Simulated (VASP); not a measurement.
# NiRh (R-3m) in VASP: further runs, part 2 of 2

VASP 6.6.1. Earlier steps stand in the parts before.

### 4 Single point, PBEsol

Input file INCAR:

```
SYSTEM = NiRh
  PREC = Accurate
  ENCUT = 520
  EDIFF = 1E-6
  ISMEAR = -1
  SIGMA = 0.05
  LREAL = .False.
  LASPH = .True.
  NELM = 100
  ALGO = Normal
  ISIF = 2
  LWAVE = .False.
  LCHARG = .False.
  GGA = PS
  NBANDS = 20
```

Input file KPOINTS:

```
Automatic mesh
0
Gamma
  15 15 15
  0 0 0
```

Input file POSCAR:

```
NiRh
1.0
    1.3141283400      0.7587123509      4.1117064147
   -1.3141283400      0.7587123509      4.1117064147
    0.0000000000     -1.5174247017      4.1117064147
Ni Rh
1 1
Direct
    0.0000000000      0.0000000000      0.0000000000
    0.5000000000      0.5000000000      0.5000000000
```

Potentials or basis: VASP PAW PBE potentials, release 64 (Ni, Rh_pv).

Command:

```console
cat potpaw_PBE.64/Ni/POTCAR potpaw_PBE.64/Rh_pv/POTCAR > POTCAR
mpirun -np 1 vasp_std > vasp.out
```

OUTCAR:

```text
SYSTEM = NiRh
   PREC = Accurate
   ENCUT = 520
   EDIFF = 1E-6
   ISMEAR = -1
   LREAL = .False.
   LASPH = .True.
   NELM = 100
   ISIF = 2
   GGA = PS

 ion  position               nearest neighbor table
   1  0.000  0.000  0.000-   2 2.56   2 2.56   2 2.56   2 2.56   2 2.56   2 2.56
   2  0.500  0.500  0.500-   1 2.56   1 2.56   1 2.56   1 2.56   1 2.56   1 2.56

  LATTYP: Found a trigonal (rhomboedric) cell.
 ALAT       =     4.3827739351
 COS(alpha) =     0.8201926594

  Lattice vectors:

[... 189 lines left out ...]
      3     -35.7049      2.00000
      4       2.1303      2.00000
      5       4.9230      2.00000
      6       7.5091      2.00000
[... 541 lines left out ...]
     19      28.8496      0.00000
     20      30.9834      0.00000

 [... further k-points ...]
[... 5 lines left out ...]
  --------------------------------------------------------------------------------------
  -------------------------------------------------------------------------------------
  Total       -0.6547210     -0.6547210     -0.4204600      0.0000000     -0.0000000      0.0000000
  in kB      -42.6460265    -42.6460265    -27.3871623      0.0000000     -0.0000000      0.0000000
  external PRESSURE =     -37.5597384 kB  Pullay stress =       0.0000000 kB

 VOLUME and BASIS-vectors are now :
 -----------------------------------------------------------------------------
  energy-cutoff  :      520.00
  volume of cell :       24.60
      direct lattice vectors                 reciprocal lattice vectors
     1.314128340  0.758712351  4.111706415     0.380480342  0.219670428  0.081069342
    -1.314128340  0.758712351  4.111706415    -0.380480342  0.219670428  0.081069342
     0.000000000 -1.517424702  4.111706415     0.000000000 -0.439340856  0.081069342

 POSITION                                       TOTAL-FORCE (eV/Angst)
 -----------------------------------------------------------------------------------
      0.00000      0.00000      0.00000        -0.000000      0.000000     -0.000000
      0.00000      0.00000      6.16756         0.000000     -0.000000      0.000000
 -----------------------------------------------------------------------------------
    total drift:                                0.000000     -0.000000      0.000000

  FREE ENERGIE OF THE ION-ELECTRON SYSTEM (eV)
  ---------------------------------------------------
  free  energy   TOTEN  =       -14.1429259755 eV

  energy  without entropy=      -14.1118176185  energy(sigma->0) =      -14.12737180
```

OSZICAR:

```text
N       E                     dE             d eps       ncg     rms          rms(c)
DAV:   1     0.194169505212E+03    0.19417E+03   -0.13803E+04 14712   0.158E+03
DAV:   2    -0.982460280801E+01   -0.20399E+03   -0.19680E+03 13944   0.375E+02
DAV:   3    -0.161828704555E+02   -0.63583E+01   -0.62561E+01 15444   0.769E+01
DAV:   4    -0.162684572847E+02   -0.85587E-01   -0.85546E-01 15476   0.831E+00
DAV:   5    -0.162711459460E+02   -0.26887E-02   -0.26886E-02 15736   0.157E+00    0.183E+01
DAV:   6    -0.233816620946E+02   -0.71105E+01   -0.91134E+01 15872   0.126E+02    0.286E+01
DAV:   7    -0.143737616543E+02    0.90079E+01   -0.14767E+01 17148   0.688E+01    0.555E+00
DAV:   8    -0.144474075585E+02   -0.73646E-01   -0.51339E+00 18984   0.297E+01    0.745E+00
DAV:   9    -0.142105553996E+02    0.23685E+00   -0.63764E-01 20392   0.820E+00    0.337E+00
DAV:  10    -0.141457582709E+02    0.64797E-01   -0.36527E-01 17676   0.757E+00    0.647E-01
DAV:  11    -0.141459556709E+02   -0.19740E-03   -0.91964E-03 14832   0.879E-01    0.628E-01
DAV:  12    -0.141436267008E+02    0.23290E-02   -0.37829E-03 15904   0.915E-01    0.330E-01
DAV:  13    -0.141431522662E+02    0.47443E-03   -0.63319E-04 21320   0.305E-01    0.190E-01
DAV:  14    -0.141429499706E+02    0.20230E-03   -0.45665E-04 19612   0.260E-01    0.688E-02
DAV:  15    -0.141429371683E+02    0.12802E-04   -0.26792E-05 21492   0.468E-02    0.470E-02
DAV:  16    -0.141429267449E+02    0.10423E-04   -0.23429E-05 13192   0.580E-02    0.112E-02
DAV:  17    -0.141429259755E+02    0.76935E-06   -0.44162E-06  9240   0.235E-02
   1 F= -.14142926E+02 E0= -.14127372E+02  d E =-.311084E-01
```

stdout:

```text
POSCAR found type information on POSCAR NiRh
 POSCAR found :  2 types and       2 ions
 scaLAPACK will be used
 -----------------------------------------------------------------------------
|                                                                             |
|                                                                             |
|     You enforced a specific xc type in the INCAR file but a different       |
|     I HOPE YOU KNOW WHAT YOU ARE DOING!                                     |
|                                                                             |
 -----------------------------------------------------------------------------

 LDA part: xc-table for (Slater+PW92), standard interpolation
 POSCAR, INCAR and KPOINTS ok, starting setup
 FFT: planning ... GRIDC
 FFT: planning ... GRID_SOFT
 FFT: planning ... GRID
 WAVECAR not read
 entering main loop
```

Run time: 10 min. Hardware: 1 thread of Intel Xeon 8259CL, shared host; peak memory 0.34 GiB.

Results:

| Item | Value |
| --- | --- |
| Free energy | -14.1429 eV |
| Pressure | -3.8 GPa |
| Band gap on the k mesh | zero (an odd number of electrons rules out a gap without spin polarisation) |

Caveat: the cell stands under tension; the PAW data sets were made with another functional, which shifts forces and pressure a little. Spin polarisation is off, so any magnetic state and its effect on volume and gap are missing.

### 5 The runs side by side

| spin | fixed moment (μB) | pressure (GPa) | moment (μB) |
| --- | --- | --- | --- |
| collinear, ferromagnetic start | 0.39 | -3.4 | 0.39 |
| collinear, ferromagnetic start | 1.12 | -1.8 | 1.12 |
| off | - | -3.8 | - |

Alike in all rows: task single point; level PBEsol; potentials or basis VASP PAW PBE potentials, release 64 (Ni, Rh_pv); cell as given; k mesh 15 × 15 × 15; cutoff (eV) 520; smearing fermi-dirac 0.05 eV.

Caveats: the PAW data sets were made with another functional, which shifts forces and pressure a little; the cell stands under tension (at least some runs); the total moment is fixed, so each spin has its own Fermi level (at least some runs).

Absolute energies hang on the potentials; compare differences alone.
